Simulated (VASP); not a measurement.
# Ag (an interface model) in VASP: single point with PBE

Aim: the single point of Ag (an interface model) with PBE.

Everything below comes from runs of VASP 6.6.1. Logs are shortened: lines on timing, memory, paths and dates and some standing lists are left out, and cuts for length are marked.

## (1) The cell of the first run

The cell holds layers of an interface, 12 atoms: a = 2.932 Å, b = 2.932 Å, c = 28.732 Å, α = 90.00°, β = 90.00°, γ = 120.00°.

## (2) Single point, PBE

The input, INCAR:

```
SYSTEM = Ag
  PREC = Accurate
  ENCUT = 520
  EDIFF = 1E-6
  ISMEAR = 0
  SIGMA = 0.1
  LREAL = .False.
  LASPH = .True.
  NELM = 60
  ALGO = Normal
  ISIF = 2
  LWAVE = .False.
  LCHARG = .False.
  GGA = PE
  NBANDS = 78
```

The input, KPOINTS:

```
regular mesh
0
Gamma
  12 12 2
  0 0 0
```

The input, POSCAR:

```
Ag
1.0
    2.9324981651      0.0000000000      0.0000000000
   -1.4662490826      2.5396179076      0.0000000000
    0.0000000000      0.0000000000     28.7324967049
Ag
12
Direct
    0.0000000000      0.0000000000      0.0000000000
    0.3333333333      0.6666666667      0.0833333333
    0.6666666667      0.3333333333      0.1666666667
    0.0000000000      1.0000000000      0.2500000000
    0.3333333333      0.6666666667      0.3333333333
    0.6666666667      0.3333333333      0.4166666667
    0.3333333333      0.6666666667      0.9166666667
    0.6666666667      0.3333333333      0.8333333333
    0.0000000000      1.0000000000      0.7500000000
    0.3333333333      0.6666666667      0.6666666667
    0.6666666667      0.3333333333      0.5833333333
    0.0000000000      1.0000000000      0.5000000000
```

Potentials or basis: VASP PAW PBE potentials, release 64 (Ag).

The run is started by

```sh
$ cat potpaw_PBE.64/Ag/POTCAR > POTCAR
$ mpirun -np 1 vasp_std > vasp.out
```

OUTCAR:

```text
SYSTEM = Ag
   PREC = Accurate
   ENCUT = 520
   EDIFF = 1E-6
   ISMEAR = 0
   LREAL = .False.
   LASPH = .True.
   NELM = 60
   ISIF = 2
   GGA = PE

 ion  position               nearest neighbor table
   1  0.000  0.000  0.000-   2 2.93   7 2.93   2 2.93   7 2.93   2 2.93   7 2.93
   2  0.333  0.667  0.083-   1 2.93   1 2.93   1 2.93   3 2.93   3 2.93   3 2.93
   3  0.667  0.333  0.167-   4 2.93   4 2.93   4 2.93   2 2.93   2 2.93   2 2.93
   4  0.000  0.000  0.250-   3 2.93   5 2.93   3 2.93   5 2.93   3 2.93   5 2.93
   5  0.333  0.667  0.333-   4 2.93   4 2.93   4 2.93   6 2.93   6 2.93   6 2.93
   6  0.667  0.333  0.417-  12 2.93  12 2.93  12 2.93   5 2.93   5 2.93   5 2.93
   7  0.333  0.667  0.917-   1 2.93   1 2.93   1 2.93   8 2.93   8 2.93   8 2.93
   8  0.667  0.333  0.833-   9 2.93   9 2.93   9 2.93   7 2.93   7 2.93   7 2.93
   9  0.000  0.000  0.750-   8 2.93  10 2.93   8 2.93  10 2.93   8 2.93  10 2.93
  10  0.333  0.667  0.667-   9 2.93   9 2.93   9 2.93  11 2.93  11 2.93  11 2.93
  11  0.667  0.333  0.583-  12 2.93  12 2.93  12 2.93  10 2.93  10 2.93  10 2.93
  12  0.000  0.000  0.500-   6 2.93  11 2.93   6 2.93  11 2.93   6 2.93  11 2.93

  LATTYP: Found a hexagonal cell.
 ALAT       =     2.9324981651
 C/A-ratio  =     9.7979589712

  Lattice vectors:

 A1 = (   2.9324981651,   0.0000000000,   0.0000000000)
 A2 = (  -1.4662490826,   2.5396179076,   0.0000000000)
 A3 = (   0.0000000000,   0.0000000000,  28.7324967049)

Analysis of symmetry for initial positions (statically):
=====================================================================
 Subroutine PRICEL returns:
 Original cell was already a primitive cell.

 Routine SETGRP: Setting up the symmetry group for a
 hexagonal supercell.

 Subroutine GETGRP returns: Found 24 space group operations
 (whereof 12 operations were pure point group operations)
 out of a pool of 24 trial point group operations.

The static configuration has the point symmetry D_3h.
 The point group associated with its full space group is D_6h.

Analysis of symmetry for dynamics (positions and initial velocities):
=====================================================================
 Subroutine PRICEL returns:
 Original cell was already a primitive cell.

 Routine SETGRP: Setting up the symmetry group for a
 hexagonal supercell.

 Subroutine GETGRP returns: Found 24 space group operations
 (whereof 12 operations were pure point group operations)
 out of a pool of 24 trial point group operations.

The dynamic configuration has the point symmetry D_3h.
 The point group associated with its full space group is D_6h.

 Subroutine INISYM returns: Found 24 space group operations
 (whereof 12 operations are pure point group operations),
 and found     1 'primitive' translations

----------------------------------------------------------------------------------------

                                     Primitive cell

  volume of cell :     213.9831

  direct lattice vectors                    reciprocal lattice vectors
     2.932498165  0.000000000  0.000000000     0.341006181  0.196880010  0.000000000
    -1.466249083  2.539617908  0.000000000     0.000000000  0.393760021  0.000000000
     0.000000000  0.000000000 28.732496705     0.000000000  0.000000000  0.034803798

  length of vectors
     2.932498165  2.932498165 28.732496705     0.393760021  0.393760021  0.034803798

  position of ions in fractional coordinates (direct lattice)
     0.000000000  0.000000000  0.000000000
     0.333333333  0.666666667  0.083333333
     0.666666667  0.333333333  0.166666667
     0.000000000  0.000000000  0.250000000
     0.333333333  0.666666667  0.333333333
     0.666666667  0.333333333  0.416666667
     0.333333333  0.666666667  0.916666667
     0.666666667  0.333333333  0.833333333
     0.000000000  0.000000000  0.750000000
     0.333333333  0.666666667  0.666666667
     0.666666667  0.333333333  0.583333333
     0.000000000  0.000000000  0.500000000

  ion indices of the primitive-cell ions
   primitive index   ion index
                 1           1
                 2           2
                 3           3
                 4           4
                 5           5
                 6           6
                 7           7
                 8           8
                 9           9
                10          10
                11          11
                12          12

----------------------------------------------------------------------------------------

 KPOINTS: regular mesh

Automatic generation of k-mesh.
 Grid dimensions read from file:
 generate k-points for:   12   12    2

 Generating k-lattice:

  Cartesian coordinates                     Fractional coordinates (reciprocal lattice)
     0.028417182  0.016406668  0.000000000     0.083333333  0.000000000  0.000000000
     0.000000000  0.032813335  0.000000000     0.000000000  0.083333333  0.000000000
     0.000000000  0.000000000  0.017401899     0.000000000  0.000000000  0.500000000

  Length of vectors
     0.032813335  0.032813335  0.017401899

  Shift w.r.t. Gamma in fractional coordinates (k-lattice)
     0.000000000  0.000000000  0.000000000

 Subroutine IBZKPT returns following result:
 ===========================================

 Found     38 irreducible k-points:

 Following reciprocal coordinates:
            Coordinates               Weight
  0.000000  0.000000  0.000000      1.000000
  0.083333  0.000000  0.000000      6.000000
  0.166667 -0.000000  0.000000      6.000000
  0.250000  0.000000  0.000000      6.000000
  0.333333  0.000000  0.000000      6.000000
  0.416667  0.000000  0.000000      6.000000
[... 16 lines left out ...]
  0.250000  0.000000  0.500000      6.000000
  0.333333  0.000000  0.500000      6.000000
 [... further k-points ...]
   k-points           NKPTS =     38   k-points in BZ     NKDIM =     38   number of bands    NBANDS=     78
   number of dos      NEDOS =    301   number of ions     NIONS =     12
   total plane-waves  NPLWV = 124416
   dimension x,y,z NGX =    24 NGY =   24 NGZ =  216
   dimension x,y,z NGXF=    48 NGYF=   48 NGZF=  432
   ions per type =              12
   NGX,Y,Z   is equivalent  to a cutoff of  13.61, 13.61, 12.50 a.u.
   NGXF,Y,Z  is equivalent  to a cutoff of  27.21, 27.21, 25.00 a.u.
 SYSTEM =  Ag
   PREC   = accura    normal or accurate (medium, high low for compatibility)
   ISTART =      0    job   : 0-new  1-cont  2-samecut
   ICHARG =      2    charge: 1-file 2-atom 10-const
   ISPIN  =      1    spin polarized calculation?
   LNONCOLLINEAR =      F non collinear calculations
   LSORBIT =      F    spin-orbit coupling
   LASPH  =      T    aspherical Exc in radial PAW
   ENCUT  =  520.0 eV  38.22 Ry    6.18 a.u.   5.45  5.45 53.42*2*pi/ulx,y,z
   NELM   =     60;   NELMIN=  2; NELMDL= -5     # of ELM steps
   EDIFF  = 0.1E-05   stopping-criterion for ELM
   LREAL  =      F    real-space projection
   EDIFFG = 0.1E-04   stopping-criterion for IOM
   NSW    =      0    number of steps for IOM
   IBRION =     -1    ionic relax: 0-MD 1-quasi-New 2-CG
   NFREE  =      0    steps in history (QN), initial steepest desc. (CG)
   ISIF   =      2    stress and relaxation
   ISYM   =      2    0-nonsym 1-usesym 2-fastsym
   POTIM  = 0.5000    time-step for ionic-motion
   TEBEG  =    0.0;   TEEND  =   0.0 temperature during run
   PSTRESS=    0.0 pullay stress
   NELECT =     132.0000    total number of electrons
   NUPDOWN=      -1.0000    fix difference up-down
   EMIN   =  10.00;   EMAX   =-10.00  energy-range for DOS
   EFERMI =   0.00;   METHOD = LEGACY
   ISMEAR =     0;   SIGMA  =   0.10  broadening in eV -4-tet -1-fermi 0-gaus
   EFERMI_NEDOS =   21; number of points for ismear=-14 and -15
   IALGO  =     38    algorithm
   IMIX   =      4    mixing-type and parameters
     AMIX     =   0.40;   BMIX     =  1.00
     AMIX_MAG =   1.60;   BMIX_MAG =  1.00
  volume/ion in A,a.u.               =      17.83       120.34
  Fermi-wavevector in a.u.,A,eV,Ry     =   1.393605  2.633531 26.424343  1.942134
  Thomas-Fermi vector in A             =   2.517235
   LORBIT       =      0    0 simple, 1 ext, 2 COOP (PROOUT), +10 PAW based schemes
   GGA     = PE    functional components
   LHFCALC =     F    Hartree Fock is set to
   AEXX    =    0.0000 exact exchange contribution
   IVDW    =     0    specifies the selected vdW correction
   LEPSILON=     F    determine dielectric tensor
   LRPA    =     F    only Hartree local field effects (RPA)
 non-spin polarized calculation
 Gauss-broadening in eV      SIGMA  =   0.10
  energy-cutoff  :      520.00
  volume of cell :      213.98
 maximum number of plane-waves:      5879
 NGX is ok and might be reduce to    24
   NGX = 11   NGY = 11   NGZ =107

 number of electron     132.0000030 magnetization

 Free energy of the ion-electron system (eV)
  ---------------------------------------------------
  ext. energy  EPLUGINS =         0.00000000
  ---------------------------------------------------
  free energy    TOTEN  =       -32.58262181 eV

  energy without entropy =      -32.56371522  energy(sigma->0) =      -32.57316851

 E-fermi :   7.7860     XC(G=0): -11.9439

 val. band max:        7.7456312469   @ k =   0.4167   0.0000   0.0000
 cond. band min:       7.8143689194   @ k =   0.1667  -0.0000   0.0000
 fundamental gap:      0.0687376725
 Fermi energy:         7.7859528513

 k-point     1 :       0.0000    0.0000    0.0000
  band No.  band energies     occupation
      1       0.3784      2.00000
      2       0.5858      2.00000
      3       0.5865      2.00000
      4       1.1440      2.00000
      5       1.1479      2.00000
      6       1.6999      2.00000
[... 70 lines left out ...]
     77      15.5090      0.00000
     78      18.6315      0.00000

 k-point     2 :       0.0833    0.0000    0.0000
  band No.  band energies     occupation
      1       0.5637      2.00000
      2       0.7663      2.00000
      3       0.7671      2.00000
      4       1.3133      2.00000
      5       1.3171      2.00000
      6       1.8109      2.00000
[... 70 lines left out ...]
     77      15.6400      0.00000
     78      18.7688      0.00000
[... 1699 lines left out ...]
     77      16.8950      0.00000
     78      16.8950      0.00000

 k-point    24 :       0.3333    0.0000    0.5000
  band No.  band energies     occupation
      1       1.8492      2.00000
      2       1.8492      2.00000
      3       1.9655      2.00000
      4       1.9655      2.00000
      5       1.9831      2.00000
      6       1.9831      2.00000
[... 70 lines left out ...]
     77      14.6045      0.00000
     78      14.6045      0.00000

 [... further k-points ...]

------------------------ aborting loop because EDIFF is reached ----------------------------------------

  FORCE on cell =-STRESS in cart. coord.  units (eV):
  Direction    XX          YY          ZZ          XY          YZ          ZX
  --------------------------------------------------------------------------------------
  -------------------------------------------------------------------------------------
  Total        0.2000935      0.2000935     -0.4182931     -0.0000000      0.0000000     -0.0000000
  in kB        1.4981805      1.4981805     -3.1319283     -0.0000000      0.0000000     -0.0000000
  external PRESSURE =      -0.0451891 kB  Pullay stress =       0.0000000 kB

 VOLUME and BASIS-vectors are now :
 -----------------------------------------------------------------------------
  energy-cutoff  :      520.00
  volume of cell :      213.98
      direct lattice vectors                 reciprocal lattice vectors
     2.932498165  0.000000000  0.000000000     0.341006181  0.196880010  0.000000000
    -1.466249083  2.539617908  0.000000000     0.000000000  0.393760021  0.000000000
     0.000000000  0.000000000 28.732496705     0.000000000  0.000000000  0.034803798

 POSITION                                       TOTAL-FORCE (eV/Angst)
 -----------------------------------------------------------------------------------
      0.00000      0.00000      0.00000         0.000000      0.000000      0.000000
     -0.00000      1.69308      2.39437         0.000000      0.000000      0.014123
      1.46625      0.84654      4.78875         0.000000     -0.000000      0.002898
      0.00000      0.00000      7.18312         0.000000     -0.000000      0.000000
     -0.00000      1.69308      9.57750        -0.000000      0.000000     -0.002898
      1.46625      0.84654     11.97187        -0.000000     -0.000000     -0.014123
     -0.00000      1.69308     26.33812        -0.000000     -0.000000     -0.014123
      1.46625      0.84654     23.94375         0.000000     -0.000000     -0.002898
      0.00000      0.00000     21.54937         0.000000     -0.000000      0.000000
     -0.00000      1.69308     19.15500        -0.000000      0.000000      0.002898
      1.46625      0.84654     16.76062        -0.000000     -0.000000      0.014123
      0.00000      0.00000     14.36625         0.000000     -0.000000      0.000000
 -----------------------------------------------------------------------------------
    total drift:                               -0.000000      0.000000      0.000000

  FREE ENERGIE OF THE ION-ELECTRON SYSTEM (eV)
  ---------------------------------------------------
  free  energy   TOTEN  =       -32.5826218081 eV

  energy  without entropy=      -32.5637152162  energy(sigma->0) =      -32.57316851
```

Run time: 21 min. Hardware: 1 thread of Intel Xeon 8259CL, shared host; peak memory 0.6 GiB.

What came out:

| Quantity | Value |
| --- | --- |
| Free energy | -32.5826 eV |
| Pressure | 0.0 GPa |
| Largest force | 0.014 eV/Å |
| Band gap on the k mesh | zero (bands 66 and 67 overlap by 6.26 eV) |

Forces in eV/Å, atoms in the order of the input:
```
Ag   0.000  0.000  0.000
Ag   0.000  0.000  0.014
Ag   0.000  0.000  0.003
Ag   0.000  0.000  0.000
Ag   0.000  0.000 -0.003
Ag   0.000  0.000 -0.014
Ag   0.000  0.000 -0.014
Ag   0.000  0.000 -0.003
Ag   0.000  0.000  0.000
Ag   0.000  0.000  0.003
Ag   0.000  0.000  0.014
Ag   0.000  0.000  0.000
```

Stress tensor (GPa, compression positive):
```
 0.15  0.00  0.00
 0.00  0.15  0.00
 0.00  0.00 -0.31
```

The gap in the log of VASP goes by the Fermi energy; the results here count the filled bands.